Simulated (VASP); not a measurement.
A run of VASP 6.6.1 is set up as follows.

The input INCAR:

```
SYSTEM = Gd3Al
ALGO = Normal ; EDIFF = 1E-6
EDIFFG = -0.005 ; ENCUT = 600
GGA = PS ; IBRION = 2
ISIF = 3 ; ISMEAR = -1
ISPIN = 2 ; LASPH = .TRUE.
LCHARG = .FALSE. ; LMAXMIX = 6
LORBIT = 11 ; LREAL = .FALSE.
LWAVE = .FALSE. ; MAGMOM = 4.9 4.9 4.9 0
NELM = 150 ; NSW = 80
PREC = Accurate ; SIGMA = 0.1
```

File KPOINTS:

```
k-points
0
G
  5 5 5
  0 0 0
```

The input POSCAR:

```
Gd3Al
1.0
    4.8077079600      0.0000000000      0.0000000000
    0.0000000000      4.8077079600      0.0000000000
    0.0000000000      0.0000000000      4.8077079600
Gd Al
3 1
Direct
    0.0000000000      0.5000000000      0.5000000000
    0.5000000000      0.0000000000      0.5000000000
    0.5000000000      0.5000000000      0.0000000000
    0.0000000000      0.0000000000      0.0000000000
```

Potentials or basis: VASP PAW PBE potentials, release 64 (Gd, Al).

The run is started by

```console
$ cat potpaw_PBE.64/Gd/POTCAR potpaw_PBE.64/Al/POTCAR > POTCAR
$ mpirun -np 1 vasp_std > vasp.out
```

Q: What does it give for the relaxed volume?

A: 26.33 Å³/atom.

Q: Predict the net moment.

A: 22.52 μB per cell.

Q: Predict the space group after relaxing (to 0.1 Å).

A: Pm-3m (No. 221).

Q: What does it give for the site moments?

A: Gd +6.99; Al -0.04 μB.

The path:
| step | energy change (eV) | largest force (eV/Å) | pressure (GPa) | volume (Å³) |
| --- | --- | --- | --- | --- |
| 1 | 0.0000 | 0.0000 | -2.38 | 111.13 |
| 2 | -0.0468 | 0.0000 | 0.29 | 104.63 |
| 3 | -0.0472 | 0.0000 | -0.04 | 105.20 |
| 4 | -0.0472 | 0.0000 | 0.06 | 105.08 |
| 5 | -0.0472 | 0.0000 | 0.53 | 105.23 |
| 6 | -0.0468 | 0.0000 | -0.27 | 105.67 |
| 7 | -0.0470 | 0.0000 | -0.14 | 105.52 |
| 8 | -0.0471 | 0.0000 | -0.46 | 105.40 |
| 9 | -0.0471 | 0.0000 | 0.02 | 105.31 |

Caveat: the highest band is partly filled, so the run has too few bands; the PAW data sets were made with another functional, which shifts forces and pressure a little; semilocal functionals describe open f shells poorly, which spoils levels, moments and volumes. The state reached can hang on the start; a lower one may exist.

The PBEsol cell relaxation behind this (4 atoms in its input) needed 46 min of wall time on one MPI rank of Intel Xeon 8259CL. The host was shared with other jobs.
